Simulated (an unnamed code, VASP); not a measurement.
# TeO2 in two plane-wave programs

Aim: how closely do two programs agree when they are given the same cell, functional and k mesh? Of the first pair: The structure shown is frame 41 of the unnamed code's trajectory.

Main program and level: unnamed code; plane waves, with VASP 6.6.1 beside it; LDA.

## (1) The structure

The cell holds 117 atoms: 78 O and 39 Te. Cell: a = 12.709 Å, b = 12.709 Å, c = 12.709 Å, α = 90.0°, β = 90.0°, γ = 90.0°. As first built, before any earlier steps moved the atoms or strained the cell (in the runner's words): 117 atoms (78 O, 39 Te) packed at random and pushed apart as soft spheres at 5.04 g/cm^3; MD (Langevin at fixed volume unless said) with the MACE-MP-0b2 small potential (Batatia et al., arXiv:2401.00096), steps of 2 fs: 1 ps at 1580 K, 1580 to 1050 K in 0.6 ps, 2 ps at 1050 K.

## (2) the unnamed code: dynamics, LDA

The unnamed code runs on its default PAW (the set named soft_2) files.

One frame of this run of dynamics is then solved in both programs, so the motion causes no difference.

The input, input.yaml:

```yaml
crystal:
  lattice:
    - [12.70907, 0.0, 0.0]
    - [0.0, 12.70907, 0.0]
    - [0.0, 0.0, 12.70907]
  atoms:
    - { symbol: O, position: [0.64034, 0.24562, 0.14048] }
    - { symbol: O, position: [0.37147, 0.45259, 0.14476] }
    - { symbol: O, position: [0.68199, 0.83476, 0.50633] }
    - { symbol: O, position: [0.87422, 0.32404, 0.03844] }
    - { symbol: O, position: [0.1752, 0.14096, 0.60155] }
    - { symbol: O, position: [0.41067, 0.10337, 0.30895] }
    - { symbol: O, position: [0.32466, 0.05734, 0.98361] }
    - { symbol: O, position: [0.49277, 0.00022, 0.49468] }
    - { symbol: O, position: [0.44356, 0.82001, 0.65477] }
    - { symbol: O, position: [0.5877, 0.48566, 0.26854] }
    - { symbol: O, position: [0.52493, 0.35645, 0.00162] }
    - { symbol: O, position: [0.44346, 0.72577, 0.41026] }
    - { symbol: O, position: [0.57335, 0.65326, 0.60154] }
    - { symbol: O, position: [0.47975, 0.03051, 0.09197] }
    - { symbol: O, position: [0.93459, 0.84799, 0.54317] }
    - { symbol: O, position: [0.25861, 0.99101, 0.19001] }
    - { symbol: O, position: [0.22754, 0.19409, 0.80606] }
    - { symbol: O, position: [0.07933, 0.13732, 0.26538] }
    - { symbol: O, position: [0.27519, 0.8045, 0.55531] }
    - { symbol: O, position: [0.93742, 0.01591, 0.36596] }
    - { symbol: O, position: [0.35783, 0.83135, 0.25417] }
    - { symbol: O, position: [0.98427, 0.64476, 0.29592] }
    - { symbol: O, position: [0.88727, 0.89896, 0.73713] }
    - { symbol: O, position: [0.26931, 0.00594, 0.46892] }
    - { symbol: O, position: [0.87106, 0.55797, 0.51542] }
    - { symbol: O, position: [0.25113, 0.79178, 0.76927] }
    - { symbol: O, position: [0.72129, 0.3027, 0.90855] }
    - { symbol: O, position: [0.94389, 0.69857, 0.85024] }
    - { symbol: O, position: [0.09507, 0.6356, 0.50914] }
    - { symbol: O, position: [0.72463, 0.68137, 0.3316] }
[... 81 atom lines left out ...]
    - { symbol: Te, position: [0.38437, 0.69159, 0.21969] }
    - { symbol: Te, position: [0.42181, 0.70757, 0.55357] }
    - { symbol: Te, position: [0.09674, 0.98569, 0.22269] }
    - { symbol: Te, position: [0.87701, 0.79329, 0.21444] }
    - { symbol: Te, position: [0.25065, 0.68629, 0.87997] }
    - { symbol: Te, position: [0.17053, 0.72813, 0.42558] }
kpoints:
  mp_grid: { grid: [1, 1, 1] }
hamiltonian:
  xc: lda
scf:
  occupations: { method: gaussian, width: 0.025 }
output:
  forces: true
md:
  timestep: 1.0
  n_steps: 124
  ensemble: nve
  temperature: 900
  initial_velocities: maxwell_boltzmann
  seed: 7952
```

The run is started by

```console
> dft run input.yaml --threads 8 --pin off --max-ram 15872MiB --backend cpu --events-out ev --progress --plain --runs-dir out
```

Numbers of over 12 decimals in the logs are rounded to 6 here.

The program printed:

```text
Warning: md: disabling space-group detection — thermal motion breaks the input geometry's symmetry, so no spatial operation reduces the k-mesh or symmetrises the density; time reversal is kept, so that k and −k are solved as one point where they differ and the mesh holds both, and exact exchange and, on two spinor components, a DFT+U term hold to it where the run has them: on two components no moment then forms, and  [...]
Engine: dft, aarch64-unknown-linux-gnu
Pseudopotentials: kind: paw
Pseudopotential: O, paw, valence charge 6, recommended cutoff 420 eV (normal), O.paw
Pseudopotential: Te, paw, valence charge 16, recommended cutoff 420 eV (normal), Te.paw
Functional definition: SPW92
  exchange = slater_x
  correlation = pw_c
Crystal: 117 atoms, lattice volume = 2052.775 Å³
Basis set: ecut = 420 eV, 40243 PW (Γ)
Bands: 663, of which v1, the nominal top of the filled ones, is band 546 counted from 1 (545 counted from 0)
Symmetry: 1 space group operations
k-points: 1
Non-local potential: O, projectors of the file, l = 0: 2, l = 1: 2, l = 2: 1
Non-local potential: Te, projectors of the file, l = 0: 2, l = 1: 2, l = 2: 2, l = 3: 2
PAW form: soft (Blöchl's): semilocal exchange-correlation on the pseudo side does not see the compensation charge
PAW frozen core: O, regenerated for the run's functional, and the local potential with it (the file was generated under x = pbe(κ = 0.804, μ = 0.219515), c = pbe(β = 0.066725))
PAW frozen core: Te, regenerated for the run's functional, and the local potential with it (the file was generated under x = pbe(κ = 0.804, μ = 0.219515), c = pbe(β = 0.066725))
PAW one-centre angular grid: O, 110 points (default); XC on 64 Gauss nodes
PAW one-centre angular grid: Te, 590 points (default); XC on 64 Gauss nodes
Initial density: superposition of atomic densities (neutral atoms: chi_scale 0, normalization atom), corrected by the library's trained network
Initial wavefunctions: pseudopotential atomic-orbital guess
Functional: x = slater, c = lda
SCF iter   1: F=—  HF=-309456.112642 eV  |F-HF|=—  |Δ(HF+E_count)|=         —  Δρ=1.47e-2  dr2=4.79e0  ethr=1.77e-3  ⟨swp⟩=6.0  Hψ=2796  notcnv=0  defer=1
preconditioner: auto → Resta (q_TF=auto, 2.456 Å⁻¹)  ε∞=4.7  [insulator: Δε(μ)=1.148 eV  Ē_g=11.357 eV  σ=0.025 eV  W_gap=1.00  n_scr=484 (ndim 8)  ℏωp=21.7 eV  f_vac=0.162  D(μ)=0.00/eV (n_scr^D=0)  ε∞_Penn≈4.7]
SCF iter   2: F=—  HF=-309455.112335 eV  |F-HF|=—  |Δ(HF+E_count)|=    1.00e0  Δρ=5.90e-3  dr2=5.51e-1  ethr=4.38e-4  ⟨swp⟩=3.0  Hψ=965  notcnv=0  defer=111
SCF iter   3: F=—  HF=-309455.004867 eV  |F-HF|=—  |Δ(HF+E_count)|=   1.07e-1  Δρ=2.45e-3  dr2=1.46e-1  ethr=5.04e-5  ⟨swp⟩=3.0  Hψ=873  notcnv=0  defer=111
SCF iter   4: F=—  HF=-309454.983390 eV  |F-HF|=—  |Δ(HF+E_count)|=   2.15e-2  Δρ=1.94e-3  dr2=8.50e-2  ethr=1.34e-5  ⟨swp⟩=2.0  Hψ=867  notcnv=0  defer=111
SCF iter   5: F=—  HF=-309454.967646 eV  |F-HF|=—  |Δ(HF+E_count)|=   1.57e-2  Δρ=4.14e-4  dr2=5.55e-3  ethr=7.78e-6  ⟨swp⟩=2.0  Hψ=845  notcnv=0  defer=111
SCF iter   6: F=—  HF=-309454.967287 eV  |F-HF|=—  |Δ(HF+E_count)|=   3.59e-4  Δρ=3.26e-4  dr2=2.70e-3  ethr=5.08e-7  ⟨swp⟩=2.0  Hψ=901  notcnv=0  defer=111
SCF iter   7: F=—  HF=-309454.967014 eV  |F-HF|=—  |Δ(HF+E_count)|=   2.73e-4  Δρ=1.04e-4  dr2=3.09e-4  ethr=2.48e-7  ⟨swp⟩=2.0  Hψ=833  notcnv=0  defer=111
SCF iter   8: F=—  HF=-309454.967007 eV  |F-HF|=—  |Δ(HF+E_count)|=   6.44e-6  Δρ=8.36e-5  dr2=1.65e-4  ethr=2.83e-8  ⟨swp⟩=2.0  Hψ=863  notcnv=0  defer=111
SCF iter   9: F=—  HF=-309454.967030 eV  |F-HF|=—  |Δ(HF+E_count)|=   2.22e-5  Δρ=2.30e-5  dr2=1.55e-5  ethr=1.51e-8  ⟨swp⟩=2.0  Hψ=829  notcnv=0  defer=111
SCF iter  10: F=—  HF=-309454.967881 eV  |F-HF|=—  |Δ(HF+E_count)|=   8.52e-4  Δρ=1.62e-5  dr2=7.01e-6  ethr=1.42e-9  ⟨swp⟩=2.0  Hψ=939  notcnv=0  defer=111
[...]
SCF iter  14: F=-309454.967883 eV  HF=-309454.967883 eV  |F-HF|=3.49e-10  |Δ(HF+E_count)|=   6.09e-8  Δρ=1.04e-6  dr2=2.93e-8  ethr=9.16e-12  ⟨swp⟩=4.0  Hψ=1836  notcnv=0
SCF 1 converged in 14 iterations: F = -309454.967883 eV  dr2 = 2.93e-8
[...]
SCF iter   2: F=—  HF=-309458.489724 eV  |F-HF|=—  |Δ(HF+E_count)|=   8.54e-3  Δρ=1.09e-3  dr2=1.32e-2  ethr=4.20e-6  ⟨swp⟩=2.0  Hψ=1061  notcnv=0
SCF iter   3: F=—  HF=-309458.487724 eV  |F-HF|=—  |Δ(HF+E_count)|=   2.00e-3  Δρ=5.78e-4  dr2=3.80e-3  ethr=1.21e-6  ⟨swp⟩=2.0  Hψ=947  notcnv=0
SCF iter   4: F=—  HF=-309458.486933 eV  |F-HF|=—  |Δ(HF+E_count)|=   7.91e-4  Δρ=1.30e-4  dr2=3.83e-4  ethr=3.48e-7  ⟨swp⟩=2.0  Hψ=949  notcnv=0
SCF iter   5: F=—  HF=-309458.486839 eV  |F-HF|=—  |Δ(HF+E_count)|=   9.46e-5  Δρ=7.03e-5  dr2=1.09e-4  ethr=3.51e-8  ⟨swp⟩=2.0  Hψ=964  notcnv=0
SCF iter   6: F=—  HF=-309458.486861 eV  |F-HF|=—  |Δ(HF+E_count)|=   2.27e-5  Δρ=2.69e-5  dr2=1.81e-5  ethr=1.00e-8  ⟨swp⟩=2.0  Hψ=758  notcnv=0
SCF iter   7: F=—  HF=-309458.487713 eV  |F-HF|=—  |Δ(HF+E_count)|=   8.51e-4  Δρ=1.68e-5  dr2=6.49e-6  ethr=1.65e-9  ⟨swp⟩=2.0  Hψ=990  notcnv=0
SCF iter   8: F=—  HF=-309458.487713 eV  |F-HF|=—  |Δ(HF+E_count)|=   6.94e-8  Δρ=5.21e-6  dr2=6.99e-7  ethr=5.94e-10  ⟨swp⟩=2.0  Hψ=943  notcnv=0
SCF iter   9: F=—  HF=-309458.487713 eV  |F-HF|=—  |Δ(HF+E_count)|=   1.84e-7  Δρ=3.32e-6  dr2=2.58e-7  ethr=6.40e-11  ⟨swp⟩=2.0  Hψ=993  notcnv=0
SCF iter  10: F=-309458.487713 eV  HF=-309458.487713 eV  |F-HF|=2.14e-8  |Δ(HF+E_count)|=   4.46e-8  Δρ=1.18e-6  dr2=3.52e-8  ethr=9.16e-12  ⟨swp⟩=4.0  Hψ=1690  notcnv=0
SCF 125 converged in 10 iterations: F = -309458.487713 eV  dr2 = 3.52e-8
  greatest PAW one-centre occupation: 1.000 electrons in one spin orbital (limit 2), on the Te atom at site 96 (counted from 0), in its partial waves of l = 2
md step   124: t =   124.00 fs  T =  1134.5 K  F+E_penalty+E_count = -309458.48771293 eV  E_kin = 17.010905 eV  conserved = -309441.47680802 eV  (10 SCF iters)
SCF converged after 10 iterations
Free energy (F): -309458.487713 eV
Harris-Foulkes:  -309458.487713 eV  (|F-HF|=2.14e-8)
Internal energy: -309458.487713 eV  (E = F + TS)
E sigma→0 (E₀):  -309458.487713 eV
Fermi energy:    6.680938 eV
--- Per-component energies (eV) ---
  E_band       = -13393.940310
  E_kinetic    = 20651.544518
  E_local      = -101464.699225  (includes V_loc(G=0)·N_el)
  E_nonlocal   = -7988.318613
  E_hartree    = 52250.553996
  E_xc         = -10441.746351
  E_vxc        = -11306.686929  (∫ρ·V_xc dr)
  E_paw        = -187365.859009  (= ΣΔE_a)
  E_vpaw       = -17787.074580  (= ΣTr[D̂ρ^β])
  E_aug_tail   = 0.182919  (compensation charges beyond the density's cutoff)
  E_ewald      = -75134.173612
  E_core_change = 34.027663  (= ΣΔE_core)
  E_smearing   = -0.000000  (= −TS)
  E_closure    = 0.000000  (closes the sum)
  Σ components = -309458.487713   (vs F -309458.487713, Δ=0.00e0)
--- Forces (eV/Å), atoms counted from 1 ---
  atom   1  O      0.98560793     0.23168797    -0.17587962
  atom   2  O     -0.05563470    -1.20643290    -0.88726215
  atom   3  O     -0.87570045    -0.61331161     0.30622686
  atom   4  O     -0.49241601    -0.13696498     0.06950607
  atom   5  O     -0.27532299    -2.04898808    -0.02226092
  atom   6  O     -0.18046751    -0.94571031     0.24782610
  atom   7  O     -0.25571086     0.79897569    -2.16982096
  atom   8  O     -0.10609781     0.34482383    -1.51173674
  atom   9  O     -0.75285712    -0.81099758    -1.49739367
  atom  10  O      1.32382121     1.05560536    -2.50273521
  atom  11  O      0.74816694     0.93983833    -0.01885731
  atom  12  O      1.00620795    -0.58735905    -0.22592392
  atom  13  O     -0.03161135     0.31475864     0.11629544
  atom  14  O     -0.02151654    -1.37375227     1.05864657
  atom  15  O      0.07639743     0.02104774    -0.48946431
  atom  16  O      0.51735421    -0.52025472     0.03269817
  atom  17  O      0.28061965    -0.59278741    -0.62250061
  atom  18  O     -0.67184822     1.87837950     0.56312832
  atom  19  O     -0.03067126    -0.26679163    -1.69102383
  atom  20  O     -0.53334546    -0.88651244     0.85259628
  atom  21  O      0.92686221    -0.95733867    -1.13311214
  atom  22  O     -0.72492154    -0.46692124     0.51911282
  atom  23  O     -1.65048918     2.74555841     1.54578502
  atom  24  O     -0.92599302     0.49494185    -0.78908381
[...]
atom 110  Te     1.58854327    -2.15422549    -1.05518185
  atom 111  Te    -0.30638211    -0.00317018    -0.79084754
  atom 112  Te    -1.54257916    -0.46420598     0.07378782
  atom 113  Te    -0.50487824     1.96006223     0.64919658
  atom 114  Te     0.10277416    -1.67964751    -2.79954968
  atom 115  Te     1.15711013    -1.56757343     1.08589085
  atom 116  Te     1.26140340    -0.91778375    -0.25976043
  atom 117  Te     3.73770080    -0.72629766     1.85561635
  max |Σ_I F_I| component: 9.29e-5 eV/Å
--- MD trajectory: 124 steps, t = 0.0 → 124.0 fs ---
  final state: T = 1134.5 K   F+E_penalty+E_count = -309458.48771293 eV   E_kin = 17.010905 eV
  conserved energy: peak-to-peak 6.238e-3 eV (5.332e-5 eV/atom) over 124.0 fs
```

Run time: 58 min. Hardware: 8 threads of Arm Neoverse N1, shared host; peak memory 3.6 GiB.

In the SCF lines HF is the Harris–Foulkes energy and dr2 the Hartree energy of the density residual, in eV; the loop may stop once dr2 is under the threshold and the program's other checks hold. Hψ counts applications of the Hamiltonian.

## (3) VASP: single point, LDA, pair 1

The same cell, functional (in two slightly different forms), mesh and smearing now go to VASP, with its own data sets.

Lines of VASP's logs that name or quote its potential files are left out.

The input, INCAR:

```
SYSTEM = TeO2
PREC = Accurate
ENCUT = 520
EDIFF = 1E-06
NELM = 120
ISMEAR = 0
SIGMA = 0.025
LREAL = Auto
ALGO = Normal
GGA = CA
NBANDS = 432
LORBIT = 11
LWAVE = .FALSE.
LCHARG = .FALSE.
ISIF = 2
LASPH = .TRUE.
GGA_COMPAT = .FALSE.
EFERMI = MIDGAP
NCORE = 4
```

The input, POSCAR:

```
TeO2
1.0
   12.7090700000      0.0000000000      0.0000000000
    0.0000000000     12.7090700000      0.0000000000
    0.0000000000      0.0000000000     12.7090700000
O Te
78 39
Direct
    0.6371512628      0.2156963491      0.1486025335
    0.3635277798      0.4476645419      0.1455653325
    0.7106656899      0.8391093920      0.4620873124
    0.8702131627      0.3052544364      0.0491774772
    0.1315359818      0.1529930986      0.5723943609
    0.4031923658      0.0940824152      0.3246500334
    0.3152158262      0.0646860864      0.9869722962
    0.4848112411      0.0134313526      0.5252075880
    0.4613004728      0.8289276871      0.6359473982
    0.5970224415      0.4858105274      0.2560297488
    0.5321711187      0.3346114232      0.0157525295
    0.4447768405      0.6886184434      0.4141845155
    0.5787598935      0.6768945328      0.5637469933
    0.4605293700      0.0212761437      0.1446919405
    0.9421696473      0.8832117535      0.5521568455
    0.2411663481      0.0151096815      0.1648743771
    0.2492157176      0.1935074714      0.8164484105
    0.0887712476      0.1248006345      0.2746699798
    0.2847651323      0.7962895790      0.5619372621
    0.9361424557      0.0224013244      0.3586257688
    0.3608918670      0.8384956570      0.2039724386
    0.0555060284      0.6312578340      0.3206607565
    0.8730143118      0.8898762852      0.7613538992
    0.2602629461      0.0036194623      0.4516931609
    0.8629112909      0.5381196264      0.5211947058
    0.2495697954      0.8099491151      0.7834011458
    0.7031356346      0.3044597284      0.8862804281
    0.9582683863      0.7033716865      0.8411866486
    0.0603112580      0.6540368414      0.4925930851
    0.7026320573      0.6648952284      0.3351386057
[... 81 atom lines left out ...]
    0.3874083627      0.6812536244      0.2266334201
    0.4225407524      0.7048352082      0.5563428323
    0.1053342219      0.9754214903      0.2334946617
    0.8815357851      0.8083282254      0.2110618637
    0.2491606388      0.6783580545      0.8812918648
    0.1803436443      0.7196907405      0.4229971194
```

The input, KPOINTS:

```
Automatic mesh
0
Gamma
1 1 1
0 0 0
```

Potentials, in the order of the species: O and Te (LDA family, release 64).

The run is started by

```console
> mpirun -np 16 vasp_gam
```

The program printed:

```text
[banner, memory and clock lines left out]
running   16 mpi-ranks, on    1 nodes
[...]
LDA part: xc-table for (Slater(with rela. corr.)+CA(PZ))
 , standard interpolation
 POSCAR, INCAR and KPOINTS ok, starting setup
[...]
entering main loop
       N       E                     dE             d eps       ncg     rms          rms(c)
DAV:   1     0.691691527180E+04    0.69169E+04   -0.38329E+05   872   0.155E+03
DAV:   2    -0.485439056868E+02   -0.69655E+04   -0.66549E+04  1104   0.347E+02
DAV:   3    -0.815548041937E+03   -0.76700E+03   -0.75641E+03   976   0.123E+02
DAV:   4    -0.841092205218E+03   -0.25544E+02   -0.25357E+02  1136   0.225E+01
[...]
DAV:  19    -0.682867062142E+03   -0.67115E-05   -0.11236E-05  1008   0.719E-03    0.345E-02
DAV:  20    -0.682867063433E+03   -0.12908E-05   -0.43945E-06   912   0.410E-03    0.368E-02
DAV:  21    -0.682867063719E+03   -0.28586E-06   -0.69697E-07   528   0.156E-03
   1 F= -.68286706E+03 E0= -.68286706E+03  d E =-.678925-150
```

Hardware: 16 MPI ranks of Intel Xeon Platinum 8259CL at 2.50GHz (Skylake/Cascade Lake), shared host.

From OUTCAR (step 3):

```text
  FREE ENERGIE OF THE ION-ELECTRON SYSTEM (eV)
  ---------------------------------------------------
  free  energy   TOTEN  =      -682.8670637188 eV

  energy  without entropy=     -682.8670637188  energy(sigma->0) =     -682.86706372

[... 1 further part left out ...]
```

The run ends at a pressure of -0.02 GPa, with forces up to 7.0 eV/Å.

## (4) Comparison

Known differences besides the potentials themselves: the two LDA forms differ slightly; the data sets hold 1092 valence electrons in the unnamed code (on its default PAW (the set named soft_2) files) and 702 in VASP; the cutoff is 420 eV in the unnamed code and 520 eV in VASP (PREC = Accurate, projectors in real space); VASP's log shows a relativistic correction to its local exchange, the unnamed code's none. Total energies have different zeros and are not compared.

Forces on 7 of the 117 atoms, those with the largest forces and the largest differences (eV/Å; atoms numbered as in POSCAR):

```
 atom         unnamed x, y, z            VASP x, y, z
  O13   -3.383, -0.247, 2.279   -3.676, -0.219, 2.368
  O21   -0.085, -2.684, 2.345   -0.089, -2.732, 2.393
  O37   -1.566, 1.131, -3.046   -1.628, 1.133, -3.209
 Te88    5.579, 1.935, -3.328    5.855, 1.894, -3.432
Te105  -0.175, -2.331, -3.011  -0.328, -2.274, -3.153
Te108   -0.135, 2.815, -2.787   -0.191, 2.863, -3.031
Te115   -1.980, 2.469, -2.334   -2.075, 2.677, -2.473
```

The forces differ by 82 meV/Å r.m.s., which is 6.7 % of the r.m.s. force of 1.227 eV/Å (both taken over all components). VASP's last cycles still show a density residual of 4e-03, so its state may not be settled.

## (5) the unnamed code: dynamics, LDA

One frame of this run of dynamics is then solved in both programs, so the motion causes no difference.

The structure compared here is frame 83 of the unnamed code's trajectory.

This is the run of step 2 again, met here at its other cell.

## (6) VASP: single point, LDA, pair 2

The same cell, functional (in two slightly different forms), mesh and smearing now go to VASP, with its own data sets.

INCAR is that of step 3.

The input, POSCAR:

```
TeO2
1.0
   12.7090700000      0.0000000000      0.0000000000
    0.0000000000     12.7090700000      0.0000000000
    0.0000000000      0.0000000000     12.7090700000
O Te
78 39
Direct
    0.6481984913      0.1851118925      0.1444716254
    0.3427080030      0.4559971737      0.1482641924
    0.7103745593      0.8286680300      0.4873527331
    0.8780894275      0.3091492926      0.0386338261
    0.1327162412      0.1774480745      0.5342562438
    0.4342095842      0.0848134443      0.3481529333
    0.3621508104      0.0574392934      0.9749415181
    0.4844571633      0.0095837068      0.5336031669
    0.4439034485      0.8241043601      0.6434145063
    0.5860145550      0.4896188313      0.2529217323
    0.5144357534      0.3399461959      0.0182232059
    0.4049234130      0.7046778403      0.4093611885
    0.5856526087      0.6811749404      0.5711904962
    0.4635114922      0.0048862741      0.1577849520
    0.9318777849      0.9296195552      0.5509451124
    0.2358709174      0.0190753533      0.1586032652
    0.2630719636      0.1868035977      0.8204534242
    0.0660158454      0.1085445276      0.2705626769
    0.2638509348      0.7611650577      0.5564136479
    0.9298162651      0.9900307418      0.3376092822
    0.3573982990      0.8327832013      0.2305204079
    0.0845876213      0.6021919779      0.3308424613
    0.8676323287      0.8863984540      0.7743839636
    0.2716799892      0.9901802414      0.4674142168
    0.8651695207      0.5326983013      0.5082275886
    0.2522214450      0.8112710057      0.7759025641
    0.7029703983      0.3020834727      0.8964463962
    0.9435072747      0.7131757084      0.8381101056
    0.0422454200      0.6664374341      0.5005716390
    0.6656033840      0.6279295023      0.3567373537
[... 81 atom lines left out ...]
    0.3925936359      0.6804667847      0.2227149587
    0.4180793717      0.6961799723      0.5587426932
    0.1135173541      0.9766961705      0.2440147076
    0.8822045988      0.8376694754      0.1975124852
    0.2436370246      0.6759975356      0.8791910030
    0.1820746915      0.7066764130      0.4320615120
```

KPOINTS is that of step 3.

The run is started by

```console
> mpirun -np 16 vasp_gam
```

The program printed:

```text
[... set-up lines as in an earlier step ...]
 entering main loop
       N       E                     dE             d eps       ncg     rms          rms(c)
DAV:   1     0.685213650715E+04    0.68521E+04   -0.38341E+05   872   0.155E+03
DAV:   2    -0.527514288431E+02   -0.69049E+04   -0.65820E+04  1088   0.347E+02
DAV:   3    -0.814744004626E+03   -0.76199E+03   -0.75076E+03   976   0.122E+02
DAV:   4    -0.840695990454E+03   -0.25952E+02   -0.25735E+02  1128   0.225E+01
[...]
DAV:  19    -0.683543240739E+03   -0.14246E-05   -0.18043E-05  1152   0.820E-03    0.318E-02
DAV:  20    -0.683543241962E+03   -0.12238E-05   -0.30307E-06   688   0.358E-03    0.342E-02
DAV:  21    -0.683543242268E+03   -0.30607E-06   -0.17970E-06   608   0.263E-03
   1 F= -.68354324E+03 E0= -.68354324E+03  d E =0.000000E+00
```

From OUTCAR (step 6):

```text
  FREE ENERGIE OF THE ION-ELECTRON SYSTEM (eV)
  ---------------------------------------------------
  free  energy   TOTEN  =      -683.5432422685 eV

  energy  without entropy=     -683.5432422685  energy(sigma->0) =     -683.54324227

[... 1 part as in an earlier step ...]
```

The run ends at a pressure of -1.23 GPa, with forces up to 8.4 eV/Å.

(Continued in part 2 of 2.)

[Lines on the potential files, build, host, timing and source positions are cut from VASP's logs without a mark.]

[Logs are printed without paths, hosts, clocks, repeated set-up lines and the standing remarks that a program may print on its own settings, such as how far it seeks lower states.]

[Hosts, paths, dates, database ids (printed as entryN), source tags and the programs' standing remarks are cut or masked in the printed files.]

[VASP runs that did not converge can be left out without a line of their own.]
